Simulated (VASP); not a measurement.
# Tc3Mo (Pm-3m) in VASP: notebook

Runs on Tc3Mo. Level: PBEsol+D3(BJ). Tasks: single point.

All numbers are computed with VASP 6.6.1; they aren't measurements. Logs are shortened: lines on timing, memory, paths and dates and some standing lists are left out, and cuts for length are marked.

## Step 1: The cell of the first run

Symmetry: Pm-3m, No. 221, cubic system. The conventional cell has a = 3.914 Å, b = 3.914 Å, c = 3.914 Å, α = 90.00°, β = 90.00°, γ = 90.00°. Tc (site symmetry 4/mmm) has 8 Tc at 2.77 Å and 4 Mo at 2.77 Å within 3.6 Å. Mo (site symmetry m-3m) has 12 Tc at 2.77 Å within 3.6 Å.

## Step 2: Single point, PBEsol+D3(BJ)

Contents of INCAR:

```
SYSTEM = Tc3Mo
  ALGO = Normal
  EDIFF = 1E-6
  ENCUT = 500
  GGA = PS
  GGA_COMPAT = .FALSE.
  ISIF = 2
  ISMEAR = -1
  IVDW = 12
  LASPH = .TRUE.
  LCHARG = .FALSE.
  LREAL = .FALSE.
  LWAVE = .FALSE.
  NBANDS = 34
  NELM = 120
  PREC = Accurate
  SIGMA = 0.5
```

Contents of KPOINTS:

```
k-points
0
G
  6 6 6
  0 0 0
```

Contents of POSCAR:

```
Tc3Mo
1.0
    3.9143190000      0.0000000000      0.0000000000
    0.0000000000      3.9143190000      0.0000000000
    0.0000000000      0.0000000000      3.9143190000
Tc Mo
3 1
Direct
    0.0000000000      0.5000000000      0.5000000000
    0.5000000000      0.0000000000      0.5000000000
    0.5000000000      0.5000000000      0.0000000000
    0.0000000000      0.0000000000      0.0000000000
```

Potentials or basis: VASP PAW PBE potentials, release 64 (Tc_pv, Mo_sv).

Command:

```sh
cat potpaw_PBE.64/Tc_pv/POTCAR potpaw_PBE.64/Mo_sv/POTCAR > POTCAR
mpirun -np 1 vasp_std > vasp.out
```

OUTCAR:

```text
SYSTEM = Tc3Mo
   EDIFF = 1E-6
   ENCUT = 500
   GGA = PS
   ISIF = 2
   ISMEAR = -1
   IVDW = 12
   LASPH = .TRUE.
   LREAL = .FALSE.
   NELM = 120
   PREC = Accurate
 IVDW          = 12

 ion  position               nearest neighbor table
   1  0.000  0.500  0.500-   2 2.77   3 2.77   4 2.77   3 2.77   4 2.77   2 2.77   4 2.77   4 2.77
                             2 2.77   3 2.77   3 2.77   2 2.77
   2  0.500  0.000  0.500-   1 2.77   3 2.77   4 2.77   3 2.77   4 2.77   1 2.77   3 2.77   3 2.77
                             1 2.77   4 2.77   4 2.77   1 2.77
   3  0.500  0.500  0.000-   1 2.77   2 2.77   4 2.77   1 2.77   2 2.77   2 2.77   4 2.77   2 2.77
                             1 2.77   4 2.77   1 2.77   4 2.77
   4  0.000  0.000  0.000-   1 2.77   2 2.77   3 2.77   1 2.77   2 2.77   1 2.77   3 2.77   1 2.77
                             2 2.77   3 2.77   2 2.77   3 2.77

  LATTYP: Found a simple cubic cell.
 ALAT       =     3.9143190000

  Lattice vectors:

 A1 = (   3.9143190000,   0.0000000000,   0.0000000000)
 A2 = (   0.0000000000,   3.9143190000,   0.0000000000)
 A3 = (   0.0000000000,   0.0000000000,   3.9143190000)

Analysis of symmetry for initial positions (statically):
=====================================================================
 Subroutine PRICEL returns:
 Original cell was already a primitive cell.

 Routine SETGRP: Setting up the symmetry group for a
 simple cubic supercell.

 Subroutine GETGRP returns: Found 48 space group operations
 (whereof 48 operations were pure point group operations)
 out of a pool of 48 trial point group operations.

The static configuration has the point symmetry O_h .

Analysis of symmetry for dynamics (positions and initial velocities):
=====================================================================
 Subroutine PRICEL returns:
 Original cell was already a primitive cell.

 Routine SETGRP: Setting up the symmetry group for a
 simple cubic supercell.

 Subroutine GETGRP returns: Found 48 space group operations
 (whereof 48 operations were pure point group operations)
 out of a pool of 48 trial point group operations.

The dynamic configuration has the point symmetry O_h .

 Subroutine INISYM returns: Found 48 space group operations
 (whereof 48 operations are pure point group operations),
 and found     1 'primitive' translations

----------------------------------------------------------------------------------------

                                     Primitive cell

  volume of cell :      59.9748
[... 88 lines left out ...]
   EDIFF  = 0.1E-05   stopping-criterion for ELM
   LREAL  =      F    real-space projection
   EDIFFG = 0.1E-04   stopping-criterion for IOM
   NSW    =      0    number of steps for IOM
   IBRION =     -1    ionic relax: 0-MD 1-quasi-New 2-CG
   NFREE  =      0    steps in history (QN), initial steepest desc. (CG)
   ISIF   =      2    stress and relaxation
   ISYM   =      2    0-nonsym 1-usesym 2-fastsym
   POTIM  = 0.5000    time-step for ionic-motion
   TEBEG  =    0.0;   TEEND  =   0.0 temperature during run
   PSTRESS=    0.0 pullay stress
   NELECT =      53.0000    total number of electrons
   NUPDOWN=      -1.0000    fix difference up-down
   EMIN   =  10.00;   EMAX   =-10.00  energy-range for DOS
   EFERMI =   0.00;   METHOD = LEGACY
   ISMEAR =    -1;   SIGMA  =   0.50  broadening in eV -4-tet -1-fermi 0-gaus
   EFERMI_NEDOS =   21; number of points for ismear=-14 and -15
   IALGO  =     38    algorithm
   IMIX   =      4    mixing-type and parameters
     AMIX     =   0.40;   BMIX     =  1.00
     AMIX_MAG =   1.60;   BMIX_MAG =  1.00
  volume/ion in A,a.u.               =      14.99       101.18
  Fermi-wavevector in a.u.,A,eV,Ry     =   1.571004  2.968767 33.579899  2.468053
  Thomas-Fermi vector in A             =   2.672653
   LORBIT       =      0    0 simple, 1 ext, 2 COOP (PROOUT), +10 PAW based schemes
   GGA     = PS    functional components
   LHFCALC =     F    Hartree Fock is set to
   AEXX    =    0.0000 exact exchange contribution
   IVDW    =    12    specifies the selected vdW correction
   LEPSILON=     F    determine dielectric tensor
   LRPA    =     F    only Hartree local field effects (RPA)
 non-spin polarized calculation
  energy-cutoff  :      500.00
  volume of cell :       59.97
 maximum number of plane-waves:      1568
 NGX is ok and might be reduce to    30
   NGX = 15   NGY = 15   NGZ = 15

 number of electron      52.9999978 magnetization

 Free energy of the ion-electron system (eV)
  ---------------------------------------------------
  ext. energy  EPLUGINS =         0.00000000
  ---------------------------------------------------
  free energy    TOTEN  =       -46.85458830 eV

  energy without entropy =      -43.09135882  energy(sigma->0) =      -44.97297356

 E-fermi :  12.1695     XC(G=0): -13.6846

 val. band max:       12.1643902734   @ k =   0.5000   0.3333   0.0000
 cond. band min:      12.2543751746   @ k =   0.5000   0.5000   0.3333
 fundamental gap:      0.0899849012
 Fermi energy:        12.1695275355

 k-point     1 :       0.0000    0.0000    0.0000
  band No.  band energies     occupation
      1     -48.5166      2.00000
      2     -26.9440      2.00000
      3     -26.9440      2.00000
      4     -26.9440      2.00000
      5     -26.4482      2.00000
      6     -26.4482      2.00000
[... 729 lines left out ...]
     33      15.5062      0.00253
     34      15.5069      0.00252

------------------------ aborting loop because EDIFF is reached ----------------------------------------

 Edisp (eV)   -2.49244

 E8    (eV) :    -1.7223

  FORCE on cell =-STRESS in cart. coord.  units (eV):
  Direction    XX          YY          ZZ          XY          YZ          ZX
  --------------------------------------------------------------------------------------
  -------------------------------------------------------------------------------------
  Total      -4.48135    -4.48135    -4.48135    -0.00000     0.00000    -0.00000
  in kB    -119.71572  -119.71572  -119.71572    -0.00000     0.00000    -0.00000
  external pressure =     -119.72 kB  Pullay stress =        0.00 kB

 VOLUME and BASIS-vectors are now :
 -----------------------------------------------------------------------------
  energy-cutoff  :      500.00
  volume of cell :       59.97
      direct lattice vectors                 reciprocal lattice vectors
     3.914319000  0.000000000  0.000000000     0.255472280  0.000000000  0.000000000
     0.000000000  3.914319000  0.000000000     0.000000000  0.255472280  0.000000000
     0.000000000  0.000000000  3.914319000     0.000000000  0.000000000  0.255472280

 POSITION                                       TOTAL-FORCE (eV/Angst)
 -----------------------------------------------------------------------------------
      0.00000      1.95716      1.95716         0.000000      0.000000      0.000000
      1.95716      0.00000      1.95716         0.000000      0.000000      0.000000
      1.95716      1.95716      0.00000         0.000000      0.000000      0.000000
      0.00000      0.00000      0.00000         0.000000      0.000000      0.000000
 -----------------------------------------------------------------------------------
    total drift:                                0.000000      0.000000     -0.000000

  FREE ENERGIE OF THE ION-ELECTRON SYSTEM (eV)
  ---------------------------------------------------
  free  energy   TOTEN  =       -49.3470301122 eV

  energy  without entropy=      -45.5838006332  energy(sigma->0) =      -47.46541537
```

OSZICAR:

```text
N       E                     dE             d eps       ncg     rms          rms(c)
DAV:   1     0.683698178600E+03    0.68370E+03   -0.30492E+04  1368   0.157E+03
DAV:   2    -0.231443645388E+02   -0.70684E+03   -0.69171E+03  1450   0.495E+02
DAV:   3    -0.495753316571E+02   -0.26431E+02   -0.25507E+02  1668   0.102E+02
DAV:   4    -0.499920211015E+02   -0.41669E+00   -0.41260E+00  1512   0.125E+01
DAV:   5    -0.499986050747E+02   -0.65840E-02   -0.65521E-02  1706   0.140E+00    0.327E+01
DAV:   6    -0.472095545475E+02    0.27891E+01   -0.69327E+00  1462   0.180E+01    0.947E+00
DAV:   7    -0.469807861711E+02    0.22877E+00   -0.19099E+00  1558   0.717E+00    0.319E+00
DAV:   8    -0.468698631720E+02    0.11092E+00   -0.45780E-01  1596   0.329E+00    0.120E+00
DAV:   9    -0.468545567442E+02    0.15306E-01   -0.21909E-02  1470   0.113E+00    0.203E-01
DAV:  10    -0.468545609328E+02   -0.41885E-05   -0.95756E-04  1670   0.172E-01    0.399E-02
DAV:  11    -0.468545848336E+02   -0.23901E-04   -0.68537E-05  1432   0.542E-02    0.162E-02
DAV:  12    -0.468545871670E+02   -0.23334E-05   -0.18220E-05  1448   0.134E-02    0.620E-03
DAV:  13    -0.468545875047E+02   -0.33770E-06   -0.12701E-05   758   0.440E-03    0.997E-04
DAV:  14    -0.468545882981E+02   -0.79342E-06   -0.87238E-06   740   0.145E-03
   1 F= -.49347030E+02 E0= -.47465415E+02  d E =-.376323E+01
```

Run time: 18 s. Hardware: 1 thread of Intel Xeon 6975P-C (Granite Rapids), shared host; peak memory 0.19 GiB.

Results:

```yaml
Free_energy: -49.3470 eV
Pressure: -12.0 GPa
Band_gap_on_the_k_mesh: zero (an odd number of electrons rules out a gap without spin polarisation)
Dispersion_energy_per_atom: -0.623 eV
```

Caveat: the cell stands under tension; so wide a smearing shifts energies and pressures; the PAW data sets were made with another functional, which shifts forces and pressure a little.

## Step 3: Single point, PBEsol+D3(BJ)

Contents of INCAR:

```
ALGO = Normal
EDIFF = 1E-6
ENCUT = 500
GGA = PS
GGA_COMPAT = F
ISIF = 2
ISMEAR = -1
IVDW = 12
LASPH = T
LCHARG = F
LREAL = F
LWAVE = F
NBANDS = 34
NELM = 120
PREC = Accurate
SIGMA = 0.3
```

Contents of KPOINTS:

```
k-points
0
Gamma
  6 6 6
```

POSCAR is that of step 2.

Potentials or basis: VASP PAW PBE potentials, release 64 (Tc_pv, Mo_sv).

Command:

```sh
cat potpaw_PBE.64/Tc_pv/POTCAR potpaw_PBE.64/Mo_sv/POTCAR > POTCAR
mpirun -np 1 vasp_std > vasp.out
```

OUTCAR:

```text
EDIFF = 1E-6
   ENCUT = 500
   GGA = PS
   ISIF = 2
   ISMEAR = -1
   IVDW = 12
   LASPH = T
   LREAL = F
   NELM = 120
   PREC = Accurate
 IVDW          = 12

 ion  position               nearest neighbor table
   1  0.000  0.500  0.500-   2 2.77   3 2.77   4 2.77   3 2.77   4 2.77   2 2.77   4 2.77   4 2.77
                             2 2.77   3 2.77   3 2.77   2 2.77
   2  0.500  0.000  0.500-   1 2.77   3 2.77   4 2.77   3 2.77   4 2.77   1 2.77   3 2.77   3 2.77
                             1 2.77   4 2.77   4 2.77   1 2.77
   3  0.500  0.500  0.000-   1 2.77   2 2.77   4 2.77   1 2.77   2 2.77   2 2.77   4 2.77   2 2.77
                             1 2.77   4 2.77   1 2.77   4 2.77
   4  0.000  0.000  0.000-   1 2.77   2 2.77   3 2.77   1 2.77   2 2.77   1 2.77   3 2.77   1 2.77
                             2 2.77   3 2.77   2 2.77   3 2.77

  LATTYP: Found a simple cubic cell.
 ALAT       =     3.9143190000

  Lattice vectors:

 A1 = (   3.9143190000,   0.0000000000,   0.0000000000)
 A2 = (   0.0000000000,   3.9143190000,   0.0000000000)
 A3 = (   0.0000000000,   0.0000000000,   3.9143190000)

Analysis of symmetry for initial positions (statically):
=====================================================================
 Subroutine PRICEL returns:
 Original cell was already a primitive cell.

 Routine SETGRP: Setting up the symmetry group for a
 simple cubic supercell.

 Subroutine GETGRP returns: Found 48 space group operations
 (whereof 48 operations were pure point group operations)
 out of a pool of 48 trial point group operations.

The static configuration has the point symmetry O_h .

Analysis of symmetry for dynamics (positions and initial velocities):
=====================================================================
 Subroutine PRICEL returns:
 Original cell was already a primitive cell.

 Routine SETGRP: Setting up the symmetry group for a
 simple cubic supercell.
[... 120 lines left out ...]
   EFERMI_NEDOS =   21; number of points for ismear=-14 and -15
   IALGO  =     38    algorithm
   IMIX   =      4    mixing-type and parameters
     AMIX     =   0.40;   BMIX     =  1.00
     AMIX_MAG =   1.60;   BMIX_MAG =  1.00
  volume/ion in A,a.u.               =      14.99       101.18
  Fermi-wavevector in a.u.,A,eV,Ry     =   1.571004  2.968767 33.579899  2.468053
  Thomas-Fermi vector in A             =   2.672653
   LORBIT       =      0    0 simple, 1 ext, 2 COOP (PROOUT), +10 PAW based schemes
   GGA     = PS    functional components
   LHFCALC =     F    Hartree Fock is set to
   AEXX    =    0.0000 exact exchange contribution
   IVDW    =    12    specifies the selected vdW correction
   LEPSILON=     F    determine dielectric tensor
   LRPA    =     F    only Hartree local field effects (RPA)
 non-spin polarized calculation
  energy-cutoff  :      500.00
  volume of cell :       59.97
 maximum number of plane-waves:      1568
 NGX is ok and might be reduce to    30
   NGX = 15   NGY = 15   NGZ = 15

 number of electron      52.9999979 magnetization

 Free energy of the ion-electron system (eV)
  ---------------------------------------------------
  ext. energy  EPLUGINS =         0.00000000
  ---------------------------------------------------
  free energy    TOTEN  =       -45.65721859 eV

  energy without entropy =      -44.33349839  energy(sigma->0) =      -44.99535849

 E-fermi :  12.1094     XC(G=0): -13.6890

 val. band max:       12.0426687037   @ k =   0.5000   0.3333   0.1667
 cond. band min:      12.1358970889   @ k =   0.1667   0.1667   0.1667
 fundamental gap:      0.0932283851
 Fermi energy:        12.1093750551

 k-point     1 :       0.0000    0.0000    0.0000
  band No.  band energies     occupation
      1     -48.5769      2.00000
      2     -26.9826      2.00000
      3     -26.9826      2.00000
      4     -26.9826      2.00000
      5     -26.4854      2.00000
      6     -26.4854      2.00000
[... 729 lines left out ...]
     33      15.4722      0.00003
     34      15.4737      0.00003

------------------------ aborting loop because EDIFF is reached ----------------------------------------

 Edisp (eV)   -2.49244

 E8    (eV) :    -1.7223

  FORCE on cell =-STRESS in cart. coord.  units (eV):
  Direction    XX          YY          ZZ          XY          YZ          ZX
  --------------------------------------------------------------------------------------
  -------------------------------------------------------------------------------------
  Total      -6.09535    -6.09535    -6.09535     0.00000    -0.00000     0.00000
  in kB    -162.83239  -162.83239  -162.83239     0.00000    -0.00000     0.00000
  external pressure =     -162.83 kB  Pullay stress =        0.00 kB

 VOLUME and BASIS-vectors are now :
 -----------------------------------------------------------------------------
  energy-cutoff  :      500.00
  volume of cell :       59.97
      direct lattice vectors                 reciprocal lattice vectors
     3.914319000  0.000000000  0.000000000     0.255472280  0.000000000  0.000000000
     0.000000000  3.914319000  0.000000000     0.000000000  0.255472280  0.000000000
     0.000000000  0.000000000  3.914319000     0.000000000  0.000000000  0.255472280

 POSITION                                       TOTAL-FORCE (eV/Angst)
 -----------------------------------------------------------------------------------
      0.00000      1.95716      1.95716         0.000000      0.000000      0.000000
      1.95716      0.00000      1.95716         0.000000      0.000000      0.000000
      1.95716      1.95716      0.00000         0.000000      0.000000      0.000000
      0.00000      0.00000      0.00000         0.000000      0.000000      0.000000
 -----------------------------------------------------------------------------------
    total drift:                                0.000000      0.000000     -0.000000

  FREE ENERGIE OF THE ION-ELECTRON SYSTEM (eV)
  ---------------------------------------------------
  free  energy   TOTEN  =       -48.1496604084 eV

  energy  without entropy=      -46.8259402083  energy(sigma->0) =      -47.48780031
```

stdout:

```text
POSCAR found type information on POSCAR TcMo
 POSCAR found :  2 types and       4 ions
 scaLAPACK will be used
 -----------------------------------------------------------------------------
|                                                                             |
|                                                                             |
|     You enforced a specific xc type in the INCAR file but a different       |
|     I HOPE YOU KNOW WHAT YOU ARE DOING!                                     |
|                                                                             |
 -----------------------------------------------------------------------------

 LDA part: xc-table for (Slater+PW92), standard interpolation
 POSCAR, INCAR and KPOINTS ok, starting setup
 FFT: planning ... GRIDC
 FFT: planning ... GRID_SOFT
 FFT: planning ... GRID
 WAVECAR not read
 entering main loop
```

It took 16 s on 1 thread of Intel Xeon 6975P-C (Granite Rapids), shared host; peak memory 0.19 GiB.

What came out:

| Property | Result |
| --- | --- |
| Free energy | -48.1497 eV |
| Pressure | -16.3 GPa |
| Band gap on the k mesh | zero (an odd number of electrons rules out a gap without spin polarisation) |
| Dispersion energy per atom | -0.623 eV |

Levels at points of the mesh, in eV from the Fermi level:
```csv
k point,band 22,band 23,band 24,band 25,band 26,band 27,band 28,band 29,band 30,band 31
"(0.00, 0.00, 0.00)",-1.47,-1.47,1.07,1.07,2.75,3.31,3.31,3.35,3.35,3.35
"(0.50, 0.00, 0.00)",-2.42,-2.42,-0.67,-0.46,0.25,0.25,0.34,0.71,0.71,0.93
"(0.50, 0.50, 0.00)",-2.38,-2.38,-2.35,-2.10,-0.37,-0.35,-0.35,0.44,0.67,0.72
"(0.50, 0.50, 0.50)",-1.62,-1.62,-1.45,-1.45,1.16,1.34,1.34,1.34,2.80,2.80
```

Caveat: the cell stands under tension; so wide a smearing shifts energies and pressures; the PAW data sets were made with another functional, which shifts forces and pressure a little.

[end of part 1 of 2]
